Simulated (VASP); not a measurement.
# NiI2: what each functional gives, and what it costs, part 4 of 6

Aim: the band gap of NiI2 at many levels of theory on one cell, with the cost of each. LASPH is on for some levels and off for others; the table marks which. The start is a cell from a database of measured crystal structures.

VASP 6.6.1, plane waves and PAW; the level of theory is named at each step.

So far, least gap on mesh and path (eV): step 4 (bands, level r2SCAN, k 4×4×4) 0.713; step 5 (bands, level TB-mBJ, k 4×4×4) 1.43.

The database entry behind the starting cell differs from later determinations by our own check (c about 0.7 % short), so it need not match the best structure at ambient conditions.

## 6. Bands with AM05, k 4×4×4

This step: AM05, spin-polarised from a ferromagnetic start (one magnetic atom a cell); plane waves and PAW (Ni, I) (VASP 6.6.1).

AM05 is built from the electron gas and the surface model, and does well on lattice constants.

The input, INCAR:

```
SYSTEM = NiI2
PREC = Accurate
ENCUT = 400
EDIFF = 1E-06
NELM = 100
ISMEAR = 0
SIGMA = 0.02
LREAL = .FALSE.
ALGO = Normal
GGA = AM
NBANDS = 26
ISPIN = 2
MAGMOM = 1 0 0
LMAXMIX = 4
LORBIT = 11
LWAVE = .FALSE.
LCHARG = .FALSE.
KPAR = 4
```

The input, POSCAR:

```
NiI2
1.0
    1.9515000000      1.1266990503      6.5566666667
   -1.9515000000      1.1266990503      6.5566666667
    0.0000000000     -2.2533981006      6.5566666667
Ni I
1 2
Direct
    0.0000000000      0.0000000000      0.0000000000
    0.2500000000      0.2500000000      0.2500000000
    0.7500000000      0.7500000000      0.7500000000
```

The input, KPOINTS:

```
Automatic mesh
0
Gamma
4 4 4
0 0 0
```

The input, KPOINTS_OPT:

```
Line mode
16
Line-mode
Reciprocal
  0.00000000   0.00000000   0.00000000 GAMMA
  0.50000000   0.00000000   0.00000000 L

  0.50000000   0.00000000   0.00000000 L
  0.50000000   0.18635271  -0.18635271 B1

  0.81364729   0.50000000   0.18635271 B
  0.50000000   0.50000000   0.50000000 Z

  0.50000000   0.50000000   0.50000000 Z
  0.00000000   0.00000000   0.00000000 GAMMA

  0.00000000   0.00000000   0.00000000 GAMMA
  0.34317635   0.00000000  -0.34317635 X

  0.65682365   0.34317635   0.00000000 Q
  0.50000000   0.50000000   0.00000000 F

  0.50000000   0.50000000   0.00000000 F
  0.65682365   0.65682365   0.18635271 P1

  0.65682365   0.65682365   0.18635271 P1
  0.50000000   0.50000000   0.50000000 Z

  0.50000000   0.00000000   0.00000000 L
  0.81364729   0.34317635   0.34317635 P
```

The projector-augmented-wave data sets are Ni and I (PBE family, release 64).

Command:

```
$ mpirun -np 4 vasp_std
```

The log of the run:

```text
[... set-up lines as in an earlier step ...]
 entering main loop
       N       E                     dE             d eps       ncg     rms          rms(c)
DAV:   1     0.130066532511E+03    0.13007E+03   -0.77149E+03  1352   0.653E+02
DAV:   2     0.168709781092E+01   -0.12838E+03   -0.11919E+03  1472   0.171E+02
DAV:   3    -0.924665233694E+01   -0.10934E+02   -0.10720E+02  1656   0.558E+01
DAV:   4    -0.954483112211E+01   -0.29818E+00   -0.29785E+00  1812   0.920E+00
[...]
DAV:  14    -0.887419081486E+01   -0.11104E-04   -0.94504E-06  1488   0.164E-02    0.104E-02
DAV:  15    -0.887419382063E+01   -0.30058E-05   -0.24771E-06  1492   0.121E-02    0.370E-03
DAV:  16    -0.887419473882E+01   -0.91820E-06   -0.61976E-07  1328   0.491E-03
   1 F= -.88741947E+01 E0= -.88740025E+01  d E =-.384499E-03  mag=     1.7982
 Start KPOINTS_OPT (optional k-point list driver)
k-point batch [1-13\144]
       N       E                     dE             ncg
DAV:   1     0.215339404671E+04   -0.11558E+04     1368
DAV:   2     0.480154650437E+03   -0.16732E+04     1490
DAV:   3     0.343588214641E+03   -0.13657E+03     1710
DAV:   4     0.340125450210E+03   -0.34628E+01     1794
DAV:   5     0.340068578805E+03   -0.56871E-01     1726
DAV:   6     0.340065730439E+03   -0.28484E-02     1856
DAV:   7     0.340065593828E+03   -0.13661E-03     1786
DAV:   8     0.340065588245E+03   -0.55831E-05     1304
DAV:   9     0.340065588062E+03   -0.18306E-06     1072
[...]
k-point batch [144-144\144]
       N       E                     dE             ncg
DAV:   1     0.851972186617E+04   -0.52024E+03      104
DAV:   2     0.838427311135E+04   -0.13545E+03      114
DAV:   3     0.837276837582E+04   -0.11505E+02      140
DAV:   4     0.837246544889E+04   -0.30293E+00      152
DAV:   5     0.837246233313E+04   -0.31158E-02      136
DAV:   6     0.837246217916E+04   -0.15396E-03      152
DAV:   7     0.837246217000E+04   -0.91670E-05      136
DAV:   8     0.837246216922E+04   -0.77867E-06      136
```

Elapsed: 4.5 min, on 4 MPI ranks of AMD EPYC 7R43, shared host; peak memory 1.6 GiB; 18 min of CPU time.

OUTCAR, selected parts (step 6):

```text
  Total       -1.4352296     -1.4352296     -2.6509811      0.0000000      0.0000000      0.0000000
  in kB      -26.5840491    -26.5840491    -49.1028129      0.0000000      0.0000000      0.0000000
  external PRESSURE =     -34.0903037 kB  Pullay stress =       0.0000000 kB

 POSITION                                       TOTAL-FORCE (eV/Angst)
 -----------------------------------------------------------------------------------
      0.00000      0.00000      0.00000         0.000000     -0.000000      0.000000
      0.00000      0.00000      4.91750         0.000000     -0.000000      1.094497
      0.00000      0.00000     14.75250         0.000000      0.000000     -1.094497
 -----------------------------------------------------------------------------------
    total drift:                               -0.000000      0.000000      0.000000

  FREE ENERGIE OF THE ION-ELECTRON SYSTEM (eV)
  ---------------------------------------------------
  free  energy   TOTEN  =        -8.8741947388 eV

  energy  without entropy=       -8.8738102403  energy(sigma->0) =       -8.87400249

 magnetization (x)
# of ion       s       p       d       tot
------------------------------------------
    1       -0.002  -0.002   1.151   1.148
    2        0.009   0.210   0.001   0.220
    3        0.009   0.210   0.001   0.220
--------------------------------------------------
tot          0.017   0.418   1.154   1.589

[... 2 parts as in an earlier step ...]

[... 1 further part left out ...]
[key lines of the parts left out:]
E-fermi :   4.8848
```

At this level the cell is under a tension of 3.4 GPa, so at these settings it is away from equilibrium.

Spin up. The electronic bands at the labelled points (eV, zero at the Fermi level; # counts the bands kept):

| point | #8 | #9 | #10 | #11 | #12 | #13 | #14 | #15 |
| --- | --- | --- | --- | --- | --- | --- | --- | --- |
| Γ | -0.66 | -0.66 | -0.02 | -0.02 | 3.43 | 4.46 | 6.38 | 6.38 |
| 0.47 of the way | -1.46 | -1.04 | -0.50 | -0.33 | 4.12 | 5.41 | 6.66 | 7.05 |
| L | -1.73 | -1.61 | -0.90 | -0.48 | 3.30 | 4.61 | 6.51 | 6.66 |
| 0.53 of the way | -1.61 | -1.51 | -0.96 | -0.80 | 3.90 | 5.88 | 6.52 | 6.65 |
| B1 | -1.55 | -1.55 | -0.90 | -0.74 | 3.41 | 4.84 | 6.68 | 7.81 |
| jump to B | -1.55 | -1.55 | -0.90 | -0.74 | 3.41 | 4.84 | 6.68 | 7.81 |
| 0.53 of the way | -1.48 | -1.25 | -0.77 | -0.39 | 4.10 | 5.69 | 6.55 | 6.68 |
| Z | -0.87 | -0.87 | 0.16 | 0.16 | 4.77 | 4.85 | 6.69 | 6.69 |
| 0.47 of the way | -0.78 | -0.78 | 0.09 | 0.09 | 4.28 | 4.61 | 6.54 | 6.54 |
| Γ | -0.66 | -0.66 | -0.02 | -0.02 | 3.43 | 4.46 | 6.38 | 6.38 |
| 0.53 of the way | -1.57 | -1.20 | -1.10 | -0.04 | 4.32 | 5.99 | 6.64 | 7.13 |
| X | -1.56 | -1.53 | -0.92 | -0.76 | 3.42 | 5.22 | 6.20 | 7.82 |
| jump to Q | -1.56 | -1.53 | -0.92 | -0.76 | 3.42 | 5.22 | 6.20 | 7.82 |
| 0.47 of the way | -1.66 | -1.59 | -0.68 | -0.34 | 2.77 | 5.25 | 5.58 | 6.10 |
| F | -1.73 | -1.63 | -0.10 | -0.07 | 2.15 | 4.39 | 5.13 | 6.31 |
| 0.47 of the way | -1.72 | -1.63 | -0.15 | -0.12 | 2.20 | 4.50 | 5.16 | 6.21 |
| P1 | -1.71 | -1.62 | -0.39 | -0.18 | 2.38 | 4.79 | 5.28 | 5.98 |
| 0.47 of the way | -1.44 | -1.28 | -0.93 | -0.05 | 3.70 | 5.73 | 5.98 | 6.70 |
| Z | -0.87 | -0.87 | 0.16 | 0.16 | 4.77 | 4.85 | 6.69 | 6.69 |
| jump to L | -1.73 | -1.61 | -0.90 | -0.48 | 3.30 | 4.61 | 6.51 | 6.66 |
| 0.47 of the way | -1.72 | -1.61 | -0.77 | -0.38 | 2.98 | 4.85 | 5.92 | 6.21 |
| P | -1.71 | -1.62 | -0.39 | -0.18 | 2.38 | 4.79 | 5.28 | 5.98 |

Of the projections kept (Ni, I), the largest for each band there; the rest of the weight can lie on other orbitals:

| point | #8 | #9 | #10 | #11 | #12 | #13 | #14 | #15 |
| --- | --- | --- | --- | --- | --- | --- | --- | --- |
| Γ | I 0.96 | I 0.96 | I 0.61 | I 0.61 | I 0.53 | I 0.68 | Ni 0.53 | Ni 0.53 |
| L | Ni 0.99 | Ni 0.98 | Ni 0.71 | I 0.51 | Ni 0.61 | I 0.60 | I 0.85 | I 0.70 |
| B1 | Ni 0.94 | Ni 0.94 | Ni 0.59 | Ni 0.56 | Ni 0.58 | I 0.61 | I 0.71 | I 0.86 |
| B | Ni 0.94 | Ni 0.94 | Ni 0.59 | Ni 0.56 | Ni 0.58 | I 0.61 | I 0.71 | I 0.86 |
| Z | I 0.96 | I 0.96 | I 0.64 | I 0.64 | I 0.63 | I 0.56 | Ni 0.56 | Ni 0.56 |
| Γ | I 0.96 | I 0.96 | I 0.61 | I 0.61 | I 0.53 | I 0.68 | Ni 0.53 | Ni 0.53 |

There is no gap at this level.

## 7. Starting orbitals for the hybrid with PBEsol, k 4×4×4

This step: PBEsol, spin-polarised from a ferromagnetic start (one magnetic atom a cell); plane waves and PAW (Ni, I) (VASP 6.6.1).

A hybrid converges badly from random orbitals, so a cheap semilocal run writes a WAVECAR on the same mesh first.

The input, INCAR:

```
SYSTEM = NiI2
PREC = Accurate
ENCUT = 400
EDIFF = 1E-05
NELM = 100
ISMEAR = 0
SIGMA = 0.02
LREAL = .FALSE.
ALGO = Normal
GGA = PS
NBANDS = 19
ISPIN = 2
MAGMOM = 1 0 0
LMAXMIX = 4
LORBIT = 11
LWAVE = .TRUE.
LCHARG = .FALSE.
KPAR = 4
```

POSCAR is that of step 6.

KPOINTS is that of step 6.

Command:

```
$ mpirun -np 4 vasp_std
```

The log of the run:

```text
[... set-up lines as in an earlier step ...]
 entering main loop
       N       E                     dE             d eps       ncg     rms          rms(c)
DAV:   1     0.125372085276E+03    0.12537E+03   -0.80000E+03   988   0.888E+02
DAV:   2     0.433717350038E+00   -0.12494E+03   -0.11948E+03  1055   0.209E+02
DAV:   3    -0.101547670868E+02   -0.10588E+02   -0.10402E+02  1284   0.688E+01
DAV:   4    -0.104302041069E+02   -0.27544E+00   -0.27494E+00  1377   0.109E+01
DAV:   5    -0.104336230415E+02   -0.34189E-02   -0.34180E-02  1253   0.121E+00    0.120E+01
DAV:   6    -0.120594836505E+02   -0.16259E+01   -0.19482E+01  1072   0.729E+01    0.209E+01
DAV:   7    -0.964476566127E+01    0.24147E+01   -0.63011E+00  1215   0.572E+01    0.387E+00
DAV:   8    -0.976251818493E+01   -0.11775E+00   -0.85014E-01  1224   0.820E+00    0.275E+00
DAV:   9    -0.971263030687E+01    0.49888E-01   -0.12737E-01  1156   0.767E+00    0.752E-01
DAV:  10    -0.971430190067E+01   -0.16716E-02   -0.16655E-02  1342   0.996E-01    0.395E-01
DAV:  11    -0.971442426848E+01   -0.12237E-03   -0.19699E-03  1167   0.665E-01    0.168E-01
DAV:  12    -0.971437239457E+01    0.51874E-04   -0.18091E-04  1312   0.131E-01    0.724E-02
DAV:  13    -0.971437150443E+01    0.89015E-06   -0.66778E-05  1167   0.118E-01
   1 F= -.97143715E+01 E0= -.97142908E+01  d E =-.161417E-03  mag=     1.8052
 writing wavefunctions
```

Wall time 40 s (4 MPI ranks); peak memory 1.6 GiB.

Parts of OUTCAR (step 7):

```text
   k-points           NKPTS =     13   k-points in BZ     NKDIM =     13   number of bands    NBANDS=     19

   NELECT =      24.0000    total number of electrons

 E-fermi :   4.8284

 spin component 1
 k-point     1 :       0.0000    0.0000    0.0000
  band No.  band energies     occupation
    ...
      9       4.0015      1.00000
     10       4.1807      1.00000
     11       4.1807      1.00000
     12       4.8048      0.95198
     13       4.8048      0.95198
     14       8.1748      0.00000
     15       9.2240      0.00000
     16      11.1713      0.00000
     17      11.1713      0.00000
     18      12.8933      0.00000
    ...

 k-point     2 :       0.2500    0.0000    0.0000
  band No.  band energies     occupation
    ...
      9       2.8957      1.00000
     10       3.3382      1.00000
     11       3.7375      1.00000
     12       4.2952      1.00000
     13       4.4673      1.00000
     14       8.8092      0.00000
     15      10.1961      0.00000
     16      11.4166      0.00000
     17      11.8272      0.00000
     18      12.3058      0.00000
    ...

  Total       -1.7735553     -1.7735553     -3.0260045      0.0000000      0.0000000      0.0000000
  in kB      -32.8506894    -32.8506894    -56.0491862      0.0000000      0.0000000      0.0000000
  external PRESSURE =     -40.5835217 kB  Pullay stress =       0.0000000 kB

 POSITION                                       TOTAL-FORCE (eV/Angst)
 -----------------------------------------------------------------------------------
      0.00000      0.00000      0.00000         0.000000      0.000000      0.000000
      0.00000      0.00000      4.91750        -0.000000      0.000000      1.035178
      0.00000      0.00000     14.75250        -0.000000     -0.000000     -1.035178
 -----------------------------------------------------------------------------------
    total drift:                               -0.000000     -0.000000      0.000000

  FREE ENERGIE OF THE ION-ELECTRON SYSTEM (eV)
  ---------------------------------------------------
  free  energy   TOTEN  =        -9.7143715044 eV

  energy  without entropy=       -9.7142100871  energy(sigma->0) =       -9.71429080

 magnetization (x)
# of ion       s       p       d       tot
------------------------------------------
    1       -0.001  -0.002   1.164   1.161
    2        0.011   0.209   0.001   0.221
    3        0.011   0.209   0.001   0.221
--------------------------------------------------
tot          0.020   0.416   1.166   1.602

[... 7 parts as in an earlier step ...]

[... 14 further parts left out ...]
```

At this level the cell is under a tension of 4.1 GPa, so at these settings it is away from equilibrium.

Numbers from this step:

```yaml
scf_cycles: 13
bands: 19
free_energy_toten: -9.714 eV
energy_at_zero_smearing: -9.714 eV
fermi_energy: 4.828 eV
pressure: -4.058 GPa
moment_of_the_cell_from_the_last_line_of_the_log: 1.805 μB
```

Force by atom:

| atom | x (eV/Å) | y (eV/Å) | z (eV/Å) | size |
| --- | --- | --- | --- | --- |
| Ni1 | 0.00 | 0.00 | 0.00 | 0.00 |
| I2 | 0.00 | 0.00 | 1.04 | 1.04 |
| I3 | 0.00 | 0.00 | -1.04 | 1.04 |

## 8. Bands with HSE06, k 4×4×4

This step: HSE06, spin-polarised from a ferromagnetic start (one magnetic atom a cell); plane waves and PAW (Ni, I) (VASP 6.6.1).

HSE06 mixes in a quarter of exact exchange at short range, at far higher cost; in semiconductors this cures much of the gap error, while metals seldom gain.

The input, INCAR:

```
SYSTEM = NiI2
PREC = Accurate
ENCUT = 400
EDIFF = 1E-06
NELM = 100
ISMEAR = 0
SIGMA = 0.02
LREAL = .FALSE.
ALGO = Normal
LHFCALC = .TRUE.
AEXX = 0.25
GGA = PE
HFSCREEN = 0.2
LASPH = .TRUE.
NBANDS = 19
ISPIN = 2
MAGMOM = 1 0 0
LMAXMIX = 4
PRECFOCK = Fast
LORBIT = 11
LWAVE = .FALSE.
LCHARG = .FALSE.
KPAR = 4
```

POSCAR is that of step 7.

KPOINTS is that of step 7.

Edit KPOINTS_OPT of step 6 so:

```diff
@@ -1,3 +1,3 @@
 Line mode
-16
+6
 Line-mode
```

The WAVECAR or CHGCAR of an earlier step is read.

Command:

```
$ mpirun -np 4 vasp_std
```

The log of the run:

```text
[banner, memory and clock lines left out]
running    4 mpi-ranks, on    1 nodes
[...]
LDA part: xc-table for (Slater+PW92), standard interpolation
 found WAVECAR, reading the header
 POSCAR, INCAR and KPOINTS ok, starting setup
[...]
reading WAVECAR
 the WAVECAR file was read successfully
 initial charge from wavefunction
 entering main loop
       N       E                     dE             d eps       ncg     rms          rms(c)
DAV:   1    -0.119353237754E+02   -0.11935E+02   -0.25599E+00  1372   0.309E+01    0.529E+00
DAV:   2    -0.121916389519E+02   -0.25632E+00   -0.95149E-01  1365   0.158E+01    0.469E+00
DAV:   3    -0.121902816500E+02    0.13573E-02   -0.21713E-01  1377   0.825E+00    0.351E+00
DAV:   4    -0.121919071226E+02   -0.16255E-02   -0.62487E-02  1085   0.231E+00    0.238E+00
[...]
DAV:  10    -0.121903543533E+02    0.70683E-05   -0.69223E-06  1293   0.436E-02    0.808E-02
DAV:  11    -0.121903518893E+02    0.24640E-05   -0.33038E-06   978   0.309E-02    0.464E-02
DAV:  12    -0.121903514871E+02    0.40213E-06   -0.86755E-07   562   0.183E-02
   1 F= -.12190351E+02 E0= -.12190351E+02  d E =-.124283E-12  mag=     1.9996
 Start KPOINTS_OPT (optional k-point list driver)
k-point batch [1-13\54]
|                     _     ____    _    _    _____     _                     |
|                    | |   |  _ \  | |  | |  / ____|   | |                    |
|                    | |   | |_) | | |  | | | |  __    | |                    |
|                    |_|   |  _ <  | |  | | | | |_ |   |_|                    |
|                     _    | |_) | | |__| | | |__| |    _                     |
|                    (_)   |____/   \____/   \_____|   (_)                    |
|                                                                             |
|                                                                             |
|     internal error in CHECK_GEN_LAYOUT: G-vectors changed at ik:26 old:     |
|     1564 new: 1562                                                          |
|                                                                             |
|     If you are not a developer, you should not encounter this problem.      |
|     Please submit a bug report.                                             |
|                                                                             |

|                     _     ____    _    _    _____     _                     |
|                    | |   |  _ \  | |  | |  / ____|   | |                    |
|                    | |   | |_) | | |  | | | |  __    | |                    |
|                    |_|   |  _ <  | |  | | | | |_ |   |_|                    |
|                     _    | |_) | | |__| | | |__| |    _                     |
|                    (_)   |____/   \____/   \_____|   (_)                    |
|                                                                             |
|                                                                             |
|     internal error in CHECK_GEN_LAYOUT: G-vectors changed at ik:26 old:     |
|     1564 new: 1562                                                          |
|                                                                             |
|     If you are not a developer, you should not encounter this problem.      |
|     Please submit a bug report.                                             |
|                                                                             |

|                     _     ____    _    _    _____     _                     |
|                    | |   |  _ \  | |  | |  / ____|   | |                    |
|                    | |   | |_) | | |  | | | |  __    | |                    |
|                    |_|   |  _ <  | |  | | | | |_ |   |_|                    |
|                     _    | |_) | | |__| | | |__| |    _                     |
|                    (_)   |____/   \____/   \_____|   (_)                    |
|                                                                             |
|                                                                             |
|     internal error in CHECK_GEN_LAYOUT: G-vectors changed at ik:26 old:     |
|     1564 new: 1562                                                          |
|                                                                             |
|     If you are not a developer, you should not encounter this problem.      |
|     Please submit a bug report.                                             |
|                                                                             |

|                     _     ____    _    _    _____     _                     |
|                    | |   |  _ \  | |  | |  / ____|   | |                    |
|                    | |   | |_) | | |  | | | |  __    | |                    |
|                    |_|   |  _ <  | |  | | | | |_ |   |_|                    |
|                     _    | |_) | | |__| | | |__| |    _                     |
|                    (_)   |____/   \____/   \_____|   (_)                    |
|                                                                             |
|                                                                             |
|     internal error in CHECK_GEN_LAYOUT: G-vectors changed at ik:26 old:     |
|     1564 new: 1562                                                          |
|                                                                             |
|     If you are not a developer, you should not encounter this problem.      |
|     Please submit a bug report.                                             |
|                                                                             |

1
1
1
1
```

Elapsed: 21 min, on 4 MPI ranks.

The run ended with an error.

VASP's message: “internal error in CHECK_GEN_LAYOUT: G-vectors changed at ik:26 old: 1564 new: 1562”. No number of this run is used.

[end of part 4 of 6]

[Lines on the potential files, build, host, timing and source positions are cut from VASP's logs without a mark.]

[Logs are printed without paths, hosts, clocks, repeated set-up lines and the standing remarks that a program may print on its own settings, such as how far it seeks lower states.]

[Hosts, paths, dates, database ids (printed as entryN), source tags and the programs' standing remarks are cut or masked in the printed files.]

[A measured line is paired with the nearest computed mode of its activity, which favours agreement.]

[In band tables of VASP the shares of atoms and orbitals are scaled to a sum of 1 inside the atoms' spheres.]
